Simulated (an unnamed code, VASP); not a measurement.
## ZrS2: VASP beside the unnamed code

Aim: how closely do two programs agree when they are given the same cell, functional and k mesh? The cell is a member of a volume series, scaled by 0.96 from a relaxed one, so a pressure remains.

Method: plane waves, with VASP 6.6.1 beside it; single point at LDA, in the unnamed code.

**1. Starting point**

Symmetry: P-3m1, No. 164, trigonal system. Conventional cell: a = 3.548 Å, b = 3.548 Å, c = 5.562 Å, α = 90.00°, β = 90.00°, γ = 120.00°. Nearest to Zr lie 6 S at 2.50 Å. Nearest to S lie 3 Zr at 2.50 Å. Farther neighbours and most contacts between anions are not listed.

**2. The unnamed code: single point, LDA**

The unnamed code runs on its default PAW (the set named soft_2) files.

With cell and atoms fixed, the geometry can't cause a difference; cores, projectors, grids and the points listed under the comparison can.

input.yaml reads:

```yaml
crystal:
  lattice:
    - [3.5479960781, 0.0, 0.0]
    - [-1.773998039, 3.0726547361, 0.0]
    - [0.0, 0.0, 5.5619056212]
  atoms:
    - { symbol: Zr, position: [0.0, 0.0, 0.0] }
    - { symbol: S, position: [0.66666667, 0.33333333, 0.7424126878] }
    - { symbol: S, position: [0.33333333, 0.66666667, 0.2575873122] }
hamiltonian:
  xc: lda
  pseudopotentials: { kind: paw }
kpoints:
  mp_grid: { grid: [7, 7, 4] }
scf:
  occupations: { method: gaussian, width: 0.05 }
  n_extra_bands: 4
output:
  forces: true
  stress: true
  eigenvalues: true
```

On the command line:

```sh
> dft run input.yaml --threads 2 --pin off --max-ram 4608MiB --backend cpu --events-out ev --progress --plain --runs-dir out
```

Numbers of over 12 decimals in the logs are rounded to 6 here.

The log of the run:

```text
scf.n_extra_bands = 4 over 12 filled bands (N_el = 24.0): the run solves 16 bands
Engine: dft, aarch64-unknown-linux-gnu
Pseudopotentials: kind: paw
Pseudopotential: Zr, paw, valence charge 12, recommended cutoff 420 eV (normal), Zr.paw
Pseudopotential: S, paw, valence charge 6, recommended cutoff 420 eV (normal), S.paw
Functional definition: SPW92
  exchange = slater_x
  correlation = pw_c
Crystal: 3 atoms, lattice volume = 60.635 Å³
Basis set: ecut = 420 eV, 1153 PW (Γ)
Bands: 16, of which v1, the nominal top of the filled ones, is band 12 counted from 1 (11 counted from 0)
Symmetry: 12 space group operations
Space group: P-3m1 (ITA 164), of the structure as read, at distance tolerance 3.9e-5 Å
k-points: 28 of 196
Non-local potential: Zr, projectors of the file, l = 0: 3, l = 1: 2, l = 2: 2, l = 3: 2
Non-local potential: S, projectors of the file, l = 0: 2, l = 1: 2, l = 2: 2
PAW form: soft (Blöchl's): semilocal exchange-correlation on the pseudo side does not see the compensation charge
PAW frozen core: Zr, regenerated for the run's functional, and the local potential with it (the file was generated under x = pbe(κ = 0.804, μ = 0.219515), c = pbe(β = 0.066725))
PAW frozen core: S, regenerated for the run's functional, and the local potential with it (the file was generated under x = pbe(κ = 0.804, μ = 0.219515), c = pbe(β = 0.066725))
PAW one-centre angular grid: Zr, 590 points (default); XC on 64 Gauss nodes
PAW one-centre angular grid: S, 110 points (default); XC on 64 Gauss nodes
Initial density: superposition of atomic densities (neutral atoms: chi_scale 0, normalization atom), corrected by the library's trained network
Initial wavefunctions: pseudopotential atomic-orbital guess
Functional: x = slater, c = lda
SCF iter   1: F=—  HF=-5821.241378 eV  |F-HF|=—  |Δ(HF+E_count)|=         —  Δρ=6.41e-3  dr2=3.26e-2  ethr=1.77e-3  ⟨swp⟩=5.4  Hψ=2502  notcnv=0
preconditioner: auto → Resta (q_TF=auto, 2.338 Å⁻¹)  ε∞=6.6  [insulator: Δε(μ)=0.402 eV  Ē_g=8.093 eV  σ=0.050 eV  W_gap=1.00  n_scr=22 (ndim 8)  ℏωp=19.1 eV  f_vac=0.006  D(μ)=0.00/eV (n_scr^D=0)  ε∞_Penn≈6.6]
SCF iter   2: F=—  HF=-5821.235409 eV  |F-HF|=—  |Δ(HF+E_count)|=   5.97e-3  Δρ=2.98e-3  dr2=2.72e-3  ethr=1.36e-4  ⟨swp⟩=2.0  Hψ=735  notcnv=0
SCF iter   3: F=—  HF=-5821.234920 eV  |F-HF|=—  |Δ(HF+E_count)|=   4.89e-4  Δρ=1.19e-3  dr2=5.47e-4  ethr=1.13e-5  ⟨swp⟩=1.0  Hψ=448  notcnv=0
SCF iter   4: F=—  HF=-5821.234848 eV  |F-HF|=—  |Δ(HF+E_count)|=   7.25e-5  Δρ=1.30e-4  dr2=1.85e-5  ethr=2.28e-6  ⟨swp⟩=1.7  Hψ=570  notcnv=0
SCF iter   5: F=—  HF=-5821.234848 eV  |F-HF|=—  |Δ(HF+E_count)|=   6.35e-7  Δρ=3.52e-5  dr2=8.65e-7  ethr=7.70e-8  ⟨swp⟩=2.4  Hψ=663  notcnv=0
SCF iter   6: F=-5821.234849 eV  HF=-5821.234849 eV  |F-HF|=3.50e-9  |Δ(HF+E_count)|=   3.36e-7  Δρ=5.03e-6  dr2=1.97e-8  ethr=4.17e-10  ⟨swp⟩=5.6  Hψ=1814  notcnv=0
SCF 1 converged in 6 iterations: F = -5821.234849 eV  dr2 = 1.97e-8
  greatest PAW one-centre occupation: 0.997 electrons in one spin orbital (limit 2), on the Zr atom at site 0 (counted from 0), in its partial waves of l = 0
SCF converged after 6 iterations
Free energy (F): -5821.234849 eV
Harris-Foulkes:  -5821.234849 eV  (|F-HF|=3.50e-9)
Internal energy: -5821.234849 eV  (E = F + TS)
E sigma→0 (E₀):  -5821.234849 eV
Fermi energy:    8.917242 eV
--- Per-component energies (eV) ---
  E_band       = -133.218641
  E_kinetic    = 553.161915
  E_local      = -1175.150705  (includes V_loc(G=0)·N_el)
  E_nonlocal   = 141.227813
  E_hartree    = 405.565599
  E_xc         = -355.819067
  E_vxc        = -369.689752  (∫ρ·V_xc dr)
  E_paw        = -3986.368736  (= ΣΔE_a)
  E_vpaw       = -93.900862  (= ΣTr[D̂ρ^β])
  E_aug_tail   = 0.000024  (compensation charges beyond the density's cutoff)
  E_ewald      = -1404.528488
  E_core_change = 0.676796  (= ΣΔE_core)
  E_smearing   = -0.000000  (= −TS)
  E_closure    = -0.000000  (closes the sum)
  Σ components = -5821.234849   (vs F -5821.234849, Δ=0.00e0)
--- Forces (eV/Å), atoms counted from 1 ---
  atom   1  Zr     0.00000000     0.00000000     0.00000000
  atom   2  S     -0.00000000    -0.00000000    -0.48781265
  atom   3  S      0.00000000     0.00000000     0.48781265
  max |Σ_I F_I| component: 1.85e-17 eV/Å
--- Stress (GPa, compression-positive) ---
        4.893752       0.000000      -0.000000
        0.000000       4.893752      -0.000000
       -0.000000      -0.000000       4.341947
  P = ⅓ Tr σ = 4.7098 GPa (47.098 kbar)
--- Band table (eV; the first three rows and the last of 28) ---
  k-point 0: bands = [... 8 lower, 5.4282, 8.4410, 8.4410, 8.6893, 9.9592, 9.9592, 10.6834, 13.4346]
  k-point 1: bands = [... 8 lower, 5.4629, 7.5299, 8.3096, 8.3096, 9.9243, 9.9243, 11.0806, 13.7663]
  k-point 2: bands = [... 8 lower, 5.4995, 6.1558, 8.1842, 8.1842, 9.8879, 9.8879, 11.2367, 14.1411]
  k-point 27: bands = [... 8 lower, 5.5762, 5.8926, 6.5761, 6.7450, 10.6417, 10.9836, 11.8958, 13.8803]
```

Elapsed: 1.7 s, on 2 threads of Arm Neoverse N1, shared host; peak memory 0.32 GiB; 2.9 s of CPU time.

Reading the cycles: dr2 is the Hartree energy of the density residual (eV), the measure of convergence; HF is the Harris–Foulkes estimate of the energy, which meets the free energy F at convergence.

The run ends at a pressure of 4.71 GPa, with forces up to 0.49 eV/Å.

**3. VASP: single point, LDA**

The same cell, functional (in two slightly different forms), mesh and smearing now go to VASP, with its own data sets and cutoff.

Lines of VASP's logs that name or quote its potential files are left out.

INCAR reads:

```
SYSTEM = ZrS2
PREC = Accurate
ENCUT = 400
EDIFF = 1E-06
NELM = 100
ISMEAR = 0
SIGMA = 0.05
LREAL = .FALSE.
ALGO = Normal
GGA = CA
NBANDS = 18
LORBIT = 11
LWAVE = .FALSE.
LCHARG = .FALSE.
KPAR = 2
ISIF = 2
```

POSCAR reads:

```
ZrS2
1.0
    3.5479960781      0.0000000000      0.0000000000
   -1.7739980390      3.0726547361      0.0000000000
    0.0000000000      0.0000000000      5.5619056212
Zr S
1 2
Direct
    0.0000000000      0.0000000000      0.0000000000
    0.6666666700      0.3333333300      0.7424126878
    0.3333333300      0.6666666700      0.2575873122
```

KPOINTS reads:

```
Automatic mesh
0
Gamma
7 7 4
0 0 0
```

Potentials, in the order of the species: Zr_sv and S (LDA family, release 64).

On the command line:

```sh
> mpirun -np 2 vasp_std
```

The log of the run:

```text
[banner, memory and clock lines left out]
running    2 mpi-ranks, on    1 nodes
 distrk:  each k-point on    1 cores,    2 groups
 distr:  one band on    1 cores,    1 groups

 POSCAR found type information on POSCAR ZrS
 POSCAR found :  2 types and       3 ions
 LDA part: xc-table for (Slater(with rela. corr.)+CA(PZ))
 , standard interpolation
 POSCAR, INCAR and KPOINTS ok, starting setup
 FFT: planning ... GRIDC
 FFT: planning ... GRID_SOFT
 FFT: planning ... GRID
 WAVECAR not read
 entering main loop
       N       E                     dE             d eps       ncg     rms          rms(c)
DAV:   1     0.142274628397E+03    0.14227E+03   -0.10686E+04  1008   0.102E+03
DAV:   2    -0.174464077311E+02   -0.15972E+03   -0.15629E+03  1288   0.268E+02
DAV:   3    -0.249984379943E+02   -0.75520E+01   -0.75218E+01  1634   0.541E+01
DAV:   4    -0.251705933139E+02   -0.17216E+00   -0.17201E+00  1434   0.710E+00
DAV:   5    -0.251746809991E+02   -0.40877E-02   -0.40868E-02  1538   0.930E-01    0.193E+01
DAV:   6    -0.234500810191E+02    0.17246E+01   -0.55370E+00  1182   0.137E+01    0.916E+00
DAV:   7    -0.233570429107E+02    0.93038E-01   -0.60337E-01  1408   0.428E+00    0.395E+00
DAV:   8    -0.233553144971E+02    0.17284E-02   -0.76464E-02  1310   0.161E+00    0.878E-01
DAV:   9    -0.233533767707E+02    0.19377E-02   -0.96399E-03  1168   0.671E-01    0.409E-01
DAV:  10    -0.233534126735E+02   -0.35903E-04   -0.15647E-03  1340   0.280E-01    0.205E-01
DAV:  11    -0.233533877255E+02    0.24948E-04   -0.58973E-05  1366   0.624E-02    0.475E-02
DAV:  12    -0.233533881538E+02   -0.42830E-06   -0.16204E-05  1226   0.314E-02    0.154E-02
DAV:  13    -0.233533878557E+02    0.29807E-06   -0.20855E-06   882   0.895E-03
   1 F= -.23353388E+02 E0= -.23353388E+02  d E =-.514954E-12
```

OUTCAR, selected parts (step 3):

```text
ion  position               nearest neighbor table
   1  0.000  0.000  0.000-   2 2.50   3 2.50   3 2.50   2 2.50   2 2.50   3 2.50
   2  0.667  0.333  0.742-   1 2.50   1 2.50   1 2.50
   3  0.333  0.667  0.258-   1 2.50   1 2.50   1 2.50

  LATTYP: Found a hexagonal cell.
 ALAT       =     3.5479960781
 C/A-ratio  =     1.5676188752

 Subroutine GETGRP returns: Found 12 space group operations
 (whereof 12 operations were pure point group operations)

The static configuration has the point symmetry D_3d.

 Found     28 irreducible k-points:

   k-points           NKPTS =     28   k-points in BZ     NKDIM =     28   number of bands    NBANDS=     18

   dimension x,y,z NGX =    24 NGY =   24 NGZ =   36
   dimension x,y,z NGXF=    48 NGYF=   48 NGZF=   72

   ENCUT  =  400.0 eV  29.40 Ry    5.42 a.u.   5.79  5.79  9.07*2*pi/ulx,y,z

   NELECT =      24.0000    total number of electrons

 k-points in reciprocal lattice and weights: Automatic mesh
   0.00000000  0.00000000  0.00000000       0.005
   0.14285714 -0.00000000  0.00000000       0.031
   0.28571429 -0.00000000  0.00000000       0.031
   0.42857143  0.00000000  0.00000000       0.031
   0.14285714  0.14285714  0.00000000       0.031
   0.28571429  0.14285714  0.00000000       0.061
   0.42857143  0.14285714  0.00000000       0.031
   0.28571429  0.28571429  0.00000000       0.031
   0.00000000  0.00000000  0.25000000       0.010
[...]
0.42857143  0.14285714  0.50000000       0.031
   0.28571429  0.28571429  0.50000000       0.031

 average (electrostatic) potential at core
       1 -77.4331       2 -85.2528       3 -85.2528

 E-fermi :   6.2667

 k-point     1 :       0.0000    0.0000    0.0000
  band No.  band energies     occupation
    ...
      8       2.7764      2.00000
      9       2.7764      2.00000
     10       5.7898      2.00000
     11       5.7898      2.00000
     12       6.0347      2.00000
     13       7.3066      0.00000
     14       7.3066      0.00000
     15       8.0283      0.00000
     16      10.7924      0.00000
     17      10.7924      0.00000
    ...

 k-point     2 :       0.1429   -0.0000    0.0000
  band No.  band energies     occupation
    ...
      8       2.5977      2.00000
      9       2.9185      2.00000
     10       4.4532      2.00000
     11       5.1910      2.00000
     12       5.8841      2.00000
     13       7.3527      0.00000
     14       7.9712      0.00000
     15       8.3014      0.00000
     16      10.5067      0.00000
     17      10.8234      0.00000
    ...

 k-point     3 :       0.2857   -0.0000    0.0000
  band No.  band energies     occupation
    ...
      8       2.2946      2.00000
      9       2.8436      2.00000
     10       3.1419      2.00000
     11       4.5825      2.00000
     12       4.9369      2.00000
     13       6.9915      0.00000
     14       8.7153      0.00000
     15       9.0116      0.00000
     16      11.3345      0.00000
     17      11.3994      0.00000
    ...

  Total        1.8705420      1.8705420      1.6649650      0.0000000      0.0000000      0.0000000
  in kB       49.4262354     49.4262354     43.9941741      0.0000000      0.0000000      0.0000000
  external PRESSURE =      47.6155483 kB  Pullay stress =       0.0000000 kB

  energy-cutoff  :      400.00
  volume of cell :       60.63
      direct lattice vectors                 reciprocal lattice vectors
     3.547996078  0.000000000  0.000000000     0.281849241  0.162725735  0.000000000
    -1.773998039  3.072654736  0.000000000     0.000000000  0.325451470  0.000000000
     0.000000000  0.000000000  5.561905621     0.000000000  0.000000000  0.179794493

 POSITION                                       TOTAL-FORCE (eV/Angst)
 -----------------------------------------------------------------------------------
      0.00000      0.00000      0.00000        -0.000000      0.000000      0.000000
      1.77400      1.02422      4.12923         0.000000     -0.000000     -0.510166
     -0.00000      2.04844      1.43268        -0.000000      0.000000      0.510166
 -----------------------------------------------------------------------------------
    total drift:                                0.000000      0.000000     -0.000000

  FREE ENERGIE OF THE ION-ELECTRON SYSTEM (eV)
  ---------------------------------------------------
  free  energy   TOTEN  =       -23.3533878557 eV

  energy  without entropy=      -23.3533878557  energy(sigma->0) =      -23.35338786

 total charge
# of ion       s       p       d       tot
------------------------------------------
    1        2.187   6.041   1.580   9.807
    2        1.347   2.423   0.000   3.769
    3        1.347   2.423   0.000   3.769
--------------------------------------------------
tot          4.880  10.886   1.580  17.346

[... 3 further parts left out ...]
```

The scan keeps the cell's shape and the fractional positions fixed.

**4. Differences**

Known differences besides the PAW data sets themselves: the two LDA forms differ slightly; the cutoff is 420 eV in the unnamed code and 400 eV in VASP; the unnamed code makes its cores anew for this functional, VASP keeps those of its LDA data sets. Total energies have different zeros and are not compared.

Compared:

```
              quantity  unnamed  VASP  difference
        pressure (GPa)    4.71   4.76       -0.05
gap on the k mesh (eV)   0.465  0.463      +0.002
```

Forces (eV/Å; atoms numbered as in POSCAR):

```
atom       unnamed x, y, z          VASP x, y, z
 Zr1   0.000, 0.000, 0.000   0.000, 0.000, 0.000
  S2  0.000, 0.000, -0.488  0.000, 0.000, -0.510
  S3   0.000, 0.000, 0.488   0.000, 0.000, 0.510
```

The forces differ by 11 meV/Å r.m.s., which is 4.4 % of the r.m.s. force of 0.24 eV/Å (both taken over all components). The unnamed code's pressure holds a Pulay correction of 0.02 GPa; VASP's holds none.

**5. VASP: single point, LDA**

A single point gives forces, pressure and levels at one fixed geometry, so differences don't come from the geometry; what else differs is listed under the comparison. The cell compared in this pair holds 61.90 Å³, against 60.63 Å³ for the pair before.

INCAR is that of step 3.

POSCAR reads:

```
ZrS2
1.0
    3.5724657898      0.0000000000      0.0000000000
   -1.7862328949      3.0938461280      0.0000000000
    0.0000000000      0.0000000000      5.6002648032
Zr S
1 2
Direct
    0.0000000000      0.0000000000      0.0000000000
    0.6666666700      0.3333333300      0.7424126878
    0.3333333300      0.6666666700      0.2575873122
```

KPOINTS is that of step 3.

On the command line:

```sh
> mpirun -np 2 vasp_std
```

The log of the run:

```text
[... set-up lines as in an earlier step ...]
 entering main loop
       N       E                     dE             d eps       ncg     rms          rms(c)
DAV:   1     0.135882048197E+03    0.13588E+03   -0.10586E+04  1016   0.102E+03
DAV:   2    -0.180624700965E+02   -0.15394E+03   -0.15088E+03  1316   0.262E+02
DAV:   3    -0.251050386512E+02   -0.70426E+01   -0.70128E+01  1606   0.522E+01
DAV:   4    -0.252571314518E+02   -0.15209E+00   -0.15198E+00  1426   0.701E+00
[...]
DAV:  11    -0.233818402001E+02    0.40137E-04   -0.90105E-05  1292   0.762E-02    0.522E-02
DAV:  12    -0.233818407502E+02   -0.55009E-06   -0.20859E-05  1226   0.318E-02    0.193E-02
DAV:  13    -0.233818400969E+02    0.65330E-06   -0.35680E-06   988   0.109E-02
   1 F= -.23381840E+02 E0= -.23381840E+02  d E =-.535872E-12
```

OUTCAR, selected parts (step 5):

```text
  Total        0.9072709      0.9072709      0.8028162      0.0000000      0.0000000     -0.0000000
  in kB       23.4840064     23.4840064     20.7802783      0.0000000      0.0000000     -0.0000000
  external PRESSURE =      22.5827637 kB  Pullay stress =       0.0000000 kB

 POSITION                                       TOTAL-FORCE (eV/Angst)
 -----------------------------------------------------------------------------------
      0.00000      0.00000      0.00000         0.000000      0.000000      0.000000
      1.78623      1.03128      4.15771        -0.000000     -0.000000     -0.243019
     -0.00000      2.06256      1.44256         0.000000      0.000000      0.243019
 -----------------------------------------------------------------------------------
    total drift:                                0.000000      0.000000      0.000000

  FREE ENERGIE OF THE ION-ELECTRON SYSTEM (eV)
  ---------------------------------------------------
  free  energy   TOTEN  =       -23.3818400969 eV

  energy  without entropy=      -23.3818400969  energy(sigma->0) =      -23.38184010

[... 1 part as in an earlier step ...]

[... 2 further parts left out ...]
[key lines of the parts left out:]
E-fermi :   6.0559
```

The run ends at a pressure of 2.26 GPa, with forces up to 0.24 eV/Å.

**6. The unnamed code: single point, LDA**

The same cell, functional (in two slightly different forms), mesh and smearing now go to the unnamed code, which takes its cutoff from its data sets.

The cell is a member of a volume series, scaled by 0.98 from a relaxed one, so a pressure remains.

input.yaml, the sections that differ from step 2:

```yaml
crystal:
  lattice:
    - [3.5724657898, 0.0, 0.0]
    - [-1.7862328949, 3.093846128, 0.0]
    - [0.0, 0.0, 5.6002648032]
  atoms:
    - { symbol: Zr, position: [0.0, 0.0, 0.0] }
    - { symbol: S, position: [0.66666667, 0.33333333, 0.7424126878] }
    - { symbol: S, position: [0.33333333, 0.66666667, 0.2575873122] }
output:
  forces: true
  stress: true
  eigenvalues: true
  write_density: true
  write_potential: true
  elf: true
  volumetric_format: npy
# hamiltonian, kpoints, scf: as in step 2
```

On the command line:

```sh
> dft run input.yaml --threads 2 --pin off --max-ram 4608MiB --backend cpu --events-out ev --progress --plain --runs-dir out
```

The log of the run:

```text
[...]
Crystal: 3 atoms, lattice volume = 61.898 Å³
Basis set: ecut = 420 eV, 1201 PW (Γ)
Bands: 16, of which v1, the nominal top of the filled ones, is band 12 counted from 1 (11 counted from 0)
Symmetry: 12 space group operations
[...]
k-points: 28 of 196
[...]
P = ⅓ Tr σ = 2.2105 GPa (22.105 kbar)
--- Band table (eV; the first three rows and the last of 28) ---
  k-point 0: bands = [... 8 lower, 5.2109, 8.1439, 8.1439, 8.3973, 9.6683, 9.6683, 10.3740, 13.0727]
  k-point 1: bands = [... 8 lower, 5.2449, 7.2681, 8.0173, 8.0173, 9.6354, 9.6354, 10.7410, 13.3880]
  k-point 2: bands = [... 8 lower, 5.2809, 5.9307, 7.8963, 7.8963, 9.6012, 9.6012, 10.8842, 13.7416]
  k-point 27: bands = [... 8 lower, 5.3309, 5.6568, 6.3229, 6.4869, 10.3357, 10.6724, 11.5412, 13.5197]
[key lines of the parts left out:]
SCF converged after 6 iterations
Free energy (F): -5821.261960 eV
Fermi energy:    8.638355 eV
```

The job ended after 2.3 s (2 threads; peak memory 0.33 GiB).

The run ends at a pressure of 2.21 GPa, with forces up to 0.22 eV/Å.

(Part 1 of 2 ends here.)

[Lines on the potential files, build, host, timing and source positions are cut from VASP's logs without a mark.]

[Logs are printed without paths, hosts, clocks, repeated set-up lines and the standing remarks that a program may print on its own settings, such as how far it seeks lower states.]

[Hosts, paths, dates, database ids (printed as entryN), source tags and the programs' standing remarks are cut or masked in the printed files.]
